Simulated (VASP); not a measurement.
# Which magnetic order does CrO2 take?

Is CrO2 a ferromagnet or an antiferromagnet at this level? The start is a cell from a database of measured crystal structures.

Main program and level: VASP 6.6.1; PBE, DFT+U (Cr d 3.5 eV), spin-polarised, from parallel moments; plane waves and PAW (Cr_pv, O), in the first sound run; inputs show where later runs differ.

Report form: the programs' logs are mostly left out.

**1. Starting point**

It takes space group P4_2/mnm (No. 136, tetragonal). Conventional cell: a = 4.421 Å, b = 4.421 Å, c = 2.917 Å, α = 90.00°, β = 90.00°, γ = 90.00°. Cr has 6 O at 1.88 to 1.92 Å nearest. Nearest to O lie 3 Cr at 1.88 to 1.92 Å. Farther neighbours and most contacts between anions are not listed.

Coordinates:

```xyz
6
Lattice="4.4210 0.0000 0.0000 0.0000 4.4210 0.0000 0.0000 0.0000 2.9170" Properties=species:S:1:pos:R:3 pbc="T T T"
Cr    0.0000    0.0000    0.0000
Cr    2.2105    2.2105    1.4585
O     1.3307    1.3307    0.0000
O     0.8798    3.5412    1.4585
O     3.0903    3.0903    0.0000
O     3.5412    0.8798    1.4585
```

**2. Magnetic order, 6 atoms, start order ferro**

Each run starts from other signs of the moments at the same geometry and cutoff; gentle mixing helps it keep them. Any wave vector in a name is a fraction of the reciprocal vectors of the first cell as typed.

Contents of INCAR:

```
SYSTEM = CrO2
PREC = Accurate
ENCUT = 480
EDIFF = 1E-06
NELM = 150
ISMEAR = -1
SIGMA = 0.1
LREAL = .FALSE.
ALGO = Normal
GGA = PE
NBANDS = 33
ISPIN = 2
MAGMOM = 3 3 0 0 0 0
LDAU = .TRUE.
LDAUTYPE = 2
LDAUL = 2 -1
LDAUU = 3.5 0
LDAUJ = 0 0
LDAUPRINT = 1
LASPH = .TRUE.
LMAXMIX = 4
LORBIT = 11
LWAVE = .FALSE.
LCHARG = .TRUE.
KPAR = 4
AMIX = 0.2
BMIX = 1E-04
AMIX_MAG = 0.8
BMIX_MAG = 1E-04
```

Contents of POSCAR:

```
CrO2
1.0
    4.4210000000      0.0000000000      0.0000000000
    0.0000000000      4.4210000000      0.0000000000
    0.0000000000      0.0000000000      2.9170000000
Cr O
2 4
Direct
    0.0000000000      0.0000000000      0.0000000000
    0.5000000000      0.5000000000      0.5000000000
    0.3010000000      0.3010000000      0.0000000000
    0.1990000000      0.8010000000      0.5000000000
    0.6990000000      0.6990000000      0.0000000000
    0.8010000000      0.1990000000      0.5000000000
```

Contents of KPOINTS:

```
Automatic mesh
0
Gamma
8 8 10
0 0 0
```

The projector-augmented-wave data sets are Cr_pv and O (PBE family, release 64).

Started as:

```bash
mpirun -np 4 vasp_std
```

Elapsed: 1.8 min, on 4 MPI ranks of AMD EPYC 7R43, shared host; peak memory 1.2 GiB.

The magnetic state follows from one typed start and may not be the lowest.

Numbers from this step:

```yaml
electronic_cycles: 21
electrons: 48
free_energy_toten: -44.58 eV
energy_at_zero_smearing: -44.57 eV
fermi_energy: 5.344 eV
moment_of_the_cell_from_the_last_line_of_the_log: 4 μB
metallic: yes
```

Spin moment in the PAW sphere by atom:

```
atom  spin moment in the PAW sphere (μB)
 Cr1                                2.37
 Cr2                                2.37
  O3                               -0.18
  O4                               -0.18
  O5                               -0.18
  O6                               -0.18
```

Spin density in the ab plane at fractional z = 0.000, with atoms of Cr and O within 0.2 Å of it.

Ten even steps from '_' (-0.3 e/Å³) to '@' (2.8 e/Å³), each cell a mean:
```
%%**::..................::++
==--............____......::
..............________......
..............__________....
..............____________..
................__________..
..................______....
....________................
....__________..............
....__________..............
......________..............
::......______............::
**--....................--**
@@**::..................==%%
```
Columns run along a (4.4 Å), rows up along b (4.4 Å). Atoms in or near the plane, at fractional coordinates: Cr at (0.00, 0.00), O at (0.30, 0.30), O at (0.70, 0.70).

Valence density in the ab plane at fractional z = 0.000, with atoms of Cr and O within 0.2 Å of it. It is the smooth field of the valence electrons, not physical close to the nuclei.

Ten even steps from '0' (0 e/Å³) to '9' (11 e/Å³), each cell a mean:
```
85100000000026
32000000000012
00000000123100
00000000256300
00000000255200
00000000122100
00000000000000
00011100000000
00034310000000
00146410000000
00134310000000
11011000000001
63100000000025
96100000000038
```
Columns run along a (4.4 Å), rows up along b (4.4 Å). Atoms in or near the plane, at fractional coordinates: Cr at (0.00, 0.00), O at (0.30, 0.30), O at (0.70, 0.70).

The largest moment at the end is 2.37 μB, and the moments of the cell sum to 4.00 μB.

**3. Magnetic order, 6 atoms, start order antiferro**

This step: PBE, DFT+U (Cr d 3.5 eV), spin-polarised, from moments of both signs; plane waves and PAW (Cr_pv, O) (VASP 6.6.1).

Changes to INCAR since step 2:

```diff
@@ -12,3 +12,3 @@
 ISPIN = 2
-MAGMOM = 3 3 0 0 0 0
+MAGMOM = 3 -3 0 0 0 0
 LDAU = .TRUE.
```

POSCAR is that of step 2.

KPOINTS is that of step 2.

Started as:

```bash
mpirun -np 4 vasp_std
```

Elapsed: 1.8 min, on 4 MPI ranks; peak memory 1.1 GiB.

This step gave:

| Property | Result |
| --- | --- |
| free energy (TOTEN) | -44.23 eV |
| energy at zero smearing | -44.22 eV |
| Fermi energy | 5.399 eV |

Spin moment in the PAW sphere by atom:

```
atom  spin moment in the PAW sphere (μB)
 Cr1                                2.02
 Cr2                               -2.02
  O3                               -0.02
  O4                                0.02
  O5                               -0.02
  O6                                0.02
```

Force by atom:

```
atom  x (eV/Å)  y (eV/Å)  z (eV/Å)   size
 Cr1     0.000     0.000     0.000  0.000
 Cr2     0.000     0.000     0.000  0.000
  O3    -0.210    -0.210     0.000  0.297
  O4     0.210    -0.210     0.000  0.297
  O5     0.210     0.210     0.000  0.297
  O6    -0.210     0.210     0.000  0.297
```

Spin density in the ab plane at fractional z = 0.000, with atoms of Cr and O within 0.2 Å of it.

Values in e/Å³, 14 rows by 14 columns, each cell a mean:
```
 1.9  1.4  0.5  0.1  0.0  0.0  0.0  0.0  0.0  0.0  0.0  0.0  0.2  1.2
 0.7  0.7  0.3  0.1  0.0  0.0  0.0  0.0  0.0  0.0  0.0  0.0  0.0  0.2
 0.1  0.1  0.1  0.0  0.0  0.0  0.0  0.0  0.0 -0.1 -0.1  0.0  0.0  0.0
 0.0  0.0  0.0  0.0  0.0  0.0  0.0  0.0  0.0 -0.1 -0.1 -0.1  0.0  0.0
 0.0  0.0  0.0  0.0  0.0  0.0  0.0  0.0  0.0  0.0 -0.1 -0.1  0.0  0.0
 0.0  0.0  0.0  0.0  0.0  0.0  0.0  0.0  0.0  0.0  0.0  0.0  0.0  0.0
 0.0  0.0  0.0  0.0  0.0  0.0  0.0  0.0  0.0  0.0  0.0  0.0  0.0  0.0
 0.0  0.0  0.0  0.0  0.0  0.0  0.0  0.0  0.0  0.0  0.0  0.0  0.0  0.0
 0.0  0.0  0.0 -0.1  0.0  0.0  0.0  0.0  0.0  0.0  0.0  0.0  0.0  0.0
 0.0  0.0  0.0 -0.1 -0.1  0.0  0.0  0.0  0.0  0.0  0.0  0.0  0.0  0.0
 0.0  0.0  0.0 -0.1 -0.1 -0.1  0.0  0.0  0.0  0.0  0.0  0.0  0.1  0.1
 0.2  0.0  0.0  0.0  0.0  0.0  0.0  0.0  0.0  0.0  0.0  0.1  0.3  0.5
 1.2  0.5  0.0  0.0  0.0  0.0  0.0  0.0  0.0  0.0  0.0  0.1  0.7  1.4
 2.5  1.2  0.2  0.0  0.0  0.0  0.0  0.0  0.0  0.0  0.0  0.1  0.7  1.9
```
Columns run along a (4.4 Å), rows up along b (4.4 Å). Atoms in or near the plane, at fractional coordinates: Cr at (0.00, 0.00), O at (0.30, 0.30), O at (0.70, 0.70).

Valence density in the ab plane at fractional z = 0.000, with atoms of Cr and O within 0.2 Å of it. It is the smooth field of the valence electrons, not physical close to the nuclei.

Ten even steps from '0' (0 e/Å³) to '9' (11 e/Å³), each cell a mean:
```
85100000000026
32000000000012
00000000123100
00000000256300
00000000255200
00000000122100
00000000000000
00011100000000
00034310000000
00146410000000
00134310000000
11011000000001
63100000000025
96100000000038
```
Columns run along a (4.4 Å), rows up along b (4.4 Å). Atoms in or near the plane, at fractional coordinates: Cr at (0.00, 0.00), O at (0.30, 0.30), O at (0.70, 0.70).

The largest moment at the end is 2.02 μB, and the moments of the cell sum to 0.00 μB.

**4. Magnetic order, 12 atoms, start order antiferro q=(0,1/2,0)**

System of this step: CrO2. Symmetry: P4_2/mnm, No. 136, tetragonal system. Conventional cell: a = 4.421 Å, b = 4.421 Å, c = 2.917 Å, α = 90.00°, β = 90.00°, γ = 90.00°. Nearest to Cr lie 6 O at 1.88 to 1.92 Å. Nearest to O lie 3 Cr at 1.88 to 1.92 Å. Farther neighbours and most contacts between anions are not listed.

Changes to INCAR since step 3:

```diff
@@ -10,5 +10,5 @@
 GGA = PE
-NBANDS = 33
+NBANDS = 64
 ISPIN = 2
-MAGMOM = 3 -3 0 0 0 0
+MAGMOM = 3 -3 3 -3 0 0 0 0 0 0 0 0
 LDAU = .TRUE.
@@ -23,3 +23,3 @@
 LWAVE = .FALSE.
-LCHARG = .TRUE.
+LCHARG = .FALSE.
 KPAR = 4
```

Contents of POSCAR:

```
CrO2
1.0
    4.4210000000      0.0000000000      0.0000000000
    0.0000000000      8.8420000000      0.0000000000
    0.0000000000      0.0000000000      2.9170000000
Cr O
4 8
Direct
    0.0000000000      0.0000000000      0.0000000000
    0.0000000000      0.5000000000      0.0000000000
    0.5000000000      0.2500000000      0.5000000000
    0.5000000000      0.7500000000      0.5000000000
    0.3010000000      0.1505000000      0.0000000000
    0.3010000000      0.6505000000      0.0000000000
    0.1990000000      0.4005000000      0.5000000000
    0.1990000000      0.9005000000      0.5000000000
    0.6990000000      0.3495000000      0.0000000000
    0.6990000000      0.8495000000      0.0000000000
    0.8010000000      0.0995000000      0.5000000000
    0.8010000000      0.5995000000      0.5000000000
```

Contents of KPOINTS:

```
Automatic mesh
0
Gamma
8 4 10
0 0 0
```

Started as:

```bash
mpirun -np 4 vasp_std
```

Elapsed: 9.4 min, on 4 MPI ranks; peak memory 3.1 GiB; 36 min of CPU time.

The gap is read on the k-mesh alone, so it is an upper bound where the band edges lie off the mesh.

The largest moment at the end is 2.20 μB, and the moments of the cell sum to 0.00 μB.

**5. Magnetic order, 12 atoms, start order antiferro q=(0,0,1/2)**

INCAR is that of step 4.

Contents of POSCAR:

```
CrO2
1.0
    4.4210000000      0.0000000000      0.0000000000
    0.0000000000      4.4210000000      0.0000000000
    0.0000000000      0.0000000000      5.8340000000
Cr O
4 8
Direct
    0.0000000000      0.0000000000      0.0000000000
    0.0000000000      0.0000000000      0.5000000000
    0.5000000000      0.5000000000      0.2500000000
    0.5000000000      0.5000000000      0.7500000000
    0.3010000000      0.3010000000      0.0000000000
    0.3010000000      0.3010000000      0.5000000000
    0.1990000000      0.8010000000      0.2500000000
    0.1990000000      0.8010000000      0.7500000000
    0.6990000000      0.6990000000      0.0000000000
    0.6990000000      0.6990000000      0.5000000000
    0.8010000000      0.1990000000      0.2500000000
    0.8010000000      0.1990000000      0.7500000000
```

Contents of KPOINTS:

```
Automatic mesh
0
Gamma
8 8 5
0 0 0
```

Started as:

```bash
mpirun -np 4 vasp_std
```

Elapsed: 4.5 min, on 4 MPI ranks; peak memory 1.9 GiB; 16 min of CPU time.

The gap is under twice the smearing width, so the edge states are partly filled and the run can't tell a small gap from a semimetal.

Spin moment in the PAW sphere by atom:

```
atom  spin moment in the PAW sphere (μB)
 Cr1                                2.10
 Cr2                               -2.10
 Cr3                                2.10
 Cr4                               -2.10
  O5                               -0.07
  O6                                0.07
  O7                               -0.07
  O8                                0.07
  O9                               -0.07
 O10                                0.07
 O11                               -0.07
 O12                                0.07
```

The largest moment at the end is 2.10 μB, and the moments of the cell sum to 0.00 μB.

**6. Magnetic order, 12 atoms, start order antiferro q=(1/2,1/2,1/2)**

INCAR is that of step 5.

Contents of POSCAR:

```
CrO2
1.0
    8.8420000000      0.0000000000      0.0000000000
    4.4210000000      4.4210000000      0.0000000000
    4.4210000000      0.0000000000      2.9170000000
Cr O
4 8
Direct
    0.0000000000      0.0000000000      0.0000000000
    0.5000000000      0.0000000000      0.0000000000
    0.7500000000      0.5000000000      0.5000000000
    0.2500000000      0.5000000000      0.5000000000
    0.0000000000      0.3010000000      0.0000000000
    0.5000000000      0.3010000000      0.0000000000
    0.4490000000      0.8010000000      0.5000000000
    0.9490000000      0.8010000000      0.5000000000
    0.0000000000      0.6990000000      0.0000000000
    0.5000000000      0.6990000000      0.0000000000
    0.0510000000      0.1990000000      0.5000000000
    0.5510000000      0.1990000000      0.5000000000
```

Contents of KPOINTS:

```
Automatic mesh
0
Gamma
7 7 14
0 0 0
```

Started as:

```bash
mpirun -np 4 vasp_std
```

Run time: 15 min. Hardware: 4 MPI ranks; peak memory 3.5 GiB.

The largest moment at the end is 2.11 μB, and the moments of the cell sum to 0.00 μB.

**7. Magnetic order, 12 atoms, start order antiferro q=(0,1/2,1/2)**

INCAR is that of step 6.

Contents of POSCAR:

```
CrO2
1.0
    4.4210000000      0.0000000000      0.0000000000
    0.0000000000      8.8420000000      0.0000000000
    0.0000000000      4.4210000000      2.9170000000
Cr O
4 8
Direct
    0.0000000000      0.0000000000      0.0000000000
    0.0000000000      0.5000000000      0.0000000000
    0.5000000000      0.0000000000      0.5000000000
    0.5000000000      0.5000000000      0.5000000000
    0.3010000000      0.1505000000      0.0000000000
    0.3010000000      0.6505000000      0.0000000000
    0.1990000000      0.1505000000      0.5000000000
    0.1990000000      0.6505000000      0.5000000000
    0.6990000000      0.3495000000      0.0000000000
    0.6990000000      0.8495000000      0.0000000000
    0.8010000000      0.8495000000      0.5000000000
    0.8010000000      0.3495000000      0.5000000000
```

Contents of KPOINTS:

```
Automatic mesh
0
Gamma
7 6 10
0 0 0
```

Started as:

```bash
mpirun -np 4 vasp_std
```

It took 25 min on 4 MPI ranks; peak memory 4.3 GiB.

The run was stopped at its time limit, and its numbers are not used.

**8. Spin-orbit coupling, axis [0.0, 0.0, 1.0]**

This step: PBE, DFT+U (Cr d 3.5 eV), spin-orbit coupling, spin-polarised from a ferromagnetic start; plane waves and PAW (Cr_pv, O) (VASP 6.6.1).

System of this step: CrO2. Symmetry: P4_2/mnm, No. 136, tetragonal system. Conventional cell: a = 4.421 Å, b = 4.421 Å, c = 2.917 Å, α = 90.00°, β = 90.00°, γ = 90.00°. Cr has 6 O at 1.88 to 1.92 Å nearest. O has 3 Cr at 1.88 to 1.92 Å nearest. Farther neighbours and most contacts between anions are not listed.

SAXIS turns the moments; symmetry is off, so that every direction uses the same k-points.

Contents of INCAR:

```
SYSTEM = CrO2
PREC = Accurate
ENCUT = 480
EDIFF = 1E-07
NELM = 150
ISMEAR = -1
SIGMA = 0.1
LREAL = .FALSE.
ALGO = Normal
GGA = PE
LNONCOLLINEAR = .TRUE.
MAGMOM = 0 0 2.368 0 0 2.368 0 0 -0.182 0 0 -0.182 0 0 -0.182 0 0 -0.182
NBANDS = 60
GGA_COMPAT = .FALSE.
LASPH = .TRUE.
LSORBIT = .TRUE.
LORBMOM = .TRUE.
ISYM = -1
LDAU = .TRUE.
LDAUTYPE = 2
LDAUL = 2 -1
LDAUU = 3.5 0
LDAUJ = 0 0
LDAUPRINT = 1
LMAXMIX = 4
LORBIT = 11
LWAVE = .FALSE.
LCHARG = .FALSE.
KPAR = 4
AMIX = 0.2
BMIX = 1E-04
AMIX_MAG = 0.8
BMIX_MAG = 1E-04
SAXIS = 0 0 1
ISIF = 0
```

Contents of POSCAR:

```
CrO2
1.0
    4.4210000000      0.0000000000      0.0000000000
    0.0000000000      4.4210000000      0.0000000000
    0.0000000000      0.0000000000      2.9170000000
Cr O
2 4
Direct
    0.0000000000      0.0000000000      0.0000000000
    0.5000000000      0.5000000000      0.5000000000
    0.3010000000      0.3010000000      0.0000000000
    0.1990000000      0.8010000000      0.5000000000
    0.6990000000      0.6990000000      0.0000000000
    0.8010000000      0.1990000000      0.5000000000
```

Contents of KPOINTS:

```
Automatic mesh
0
Gamma
6 6 8
0 0 0
```

Started as:

```bash
mpirun -np 4 vasp_ncl
```

Run time: 26 min. Hardware: 4 MPI ranks; peak memory 4.4 GiB.

Numbers from this step:

```
electronic cycles                                 : 53
electrons                                         : 48
free energy (TOTEN)                               : -44.61 eV
energy at zero smearing                           : -44.59 eV
Fermi energy                                      : 5.348 eV
moment of the cell, from the last line of the log : -8.26e-4, 1.05e-4, 3.999 μB
metallic                                          : yes
```

Orbital moment by atom:

```
atom  x (μB)  y (μB)   z (μB)    size
 Cr1  0.0000  0.0000  -0.0420  0.0420
 Cr2  0.0000  0.0000  -0.0420  0.0420
  O3  0.0000  0.0000  -0.0030  0.0030
  O4  0.0000  0.0000  -0.0030  0.0030
  O5  0.0000  0.0000  -0.0030  0.0030
  O6  0.0000  0.0000  -0.0030  0.0030
```

On-site spin-orbit energy by atom:

```
atom  on-site spin-orbit energy (eV)
 Cr1                         -0.0206
 Cr2                         -0.0206
  O3                         -0.0003
  O4                         -0.0003
  O5                         -0.0003
  O6                         -0.0003
```

Spin moments are printed in the frame of SAXIS, so no table in Cartesian axes is made from them.

Energy at zero smearing: -44.59121 eV.

**9. Spin-orbit coupling, axis [-1.0, 0.0, 0.0]**

Changes to INCAR since step 8:

```diff
@@ -33,3 +33,3 @@
 BMIX_MAG = 1E-04
-SAXIS = 0 0 1
+SAXIS = -1 0 0
 ISIF = 0
```

POSCAR is that of step 8.

KPOINTS is that of step 8.

Started as:

```bash
mpirun -np 4 vasp_ncl
```

The job ended after 26 min (4 MPI ranks; peak memory 4.4 GiB).

This step gave:

* electronic cycles: 54
* moment of the cell, from the last line of the log: -0.001062, 3.15e-4, 3.999 μB

Orbital moment by atom:

```
atom  x (μB)   y (μB)  z (μB)    size
 Cr1  0.0410   0.0130  0.0000  0.0430
 Cr2  0.0410  -0.0130  0.0000  0.0430
  O3  0.0010   0.0020  0.0000  0.0022
  O4  0.0010  -0.0020  0.0000  0.0022
  O5  0.0010   0.0020  0.0000  0.0022
  O6  0.0010  -0.0020  0.0000  0.0022
```

On-site spin-orbit energy by atom:

```
atom  on-site spin-orbit energy (eV)
 Cr1                         -0.0205
 Cr2                         -0.0205
  O3                         -0.0003
  O4                         -0.0003
  O5                         -0.0003
  O6                         -0.0003
```

Spin moments are printed in the frame of SAXIS, so no table in Cartesian axes is made from them.

Energy at zero smearing: -44.59115 eV.

**10. Summary**

This step: collinear magnetic orders, PBE, DFT+U (Cr d 3.5 eV); plane waves and PAW (VASP 6.6.1).

Derived from the runs above.

Numbers from this step:

```
mean moment in the lowest run : 2.368 μB
```

Orders, by row:

```
                    order  signs  energy above the lowest (meV/magnetic atom)  total moment (μB)  mean moment on carriers (μB)  gap on the mesh (eV)  signs at the end, of the atoms given a moment
                    ferro     ++                                            0                  4                         2.368                     0                                             ++
                antiferro     +-                                          176                  0                         2.022                     0                                             +-
    antiferro q=(0,1/2,0)   +-+-                                        96.61                  0                         2.196                0.2126                                           +-+-
    antiferro q=(0,0,1/2)   +-+-                                        130.6                  0                         2.098                0.1628                                           +-+-
antiferro q=(1/2,1/2,1/2)   +-+-                                          121                  0                         2.107                0.2229                                           +-+-
```

Anisotropy, by row:

```
axis (Cartesian)  energy above the easiest (meV/magnetic atom)
           0 0 1                                             0
          -1 0 0                                        0.0295
```

**11. Results**

| Item | Value |
| --- | --- |
| lowest order | fm |
| mean moment in the lowest run | 2.37 μB |
| easy axis | 0 0 1 |

The lowest run started as ferro and holds 2.37 μB on average over the atoms that were given a moment; the next state, from antiferro q=(0,1/2,0), lies 96.6 meV a magnetic atom higher. It ends with the signs ++ and a net moment of 4.00 μB a cell: all moments parallel. The cell was not relaxed for each state; their pressures run from 9.3 to 10.4 GPa, which can move the order. Only these collinear orders were tried, and their comparison leaves spin-orbit coupling out.

[Lines on the potential files, build, host, timing and source positions are cut from VASP's logs without a mark.]

[Logs are printed without paths, hosts, clocks, repeated set-up lines and the standing remarks that a program may print on its own settings, such as how far it seeks lower states.]

[Hosts, paths, dates, database ids (printed as entryN), source tags and the programs' standing remarks are cut or masked in the printed files.]

[Runs that stopped without an error message from VASP are left out.]

[In band tables of VASP the shares of atoms and orbitals are scaled to a sum of 1 inside the atoms' spheres.]
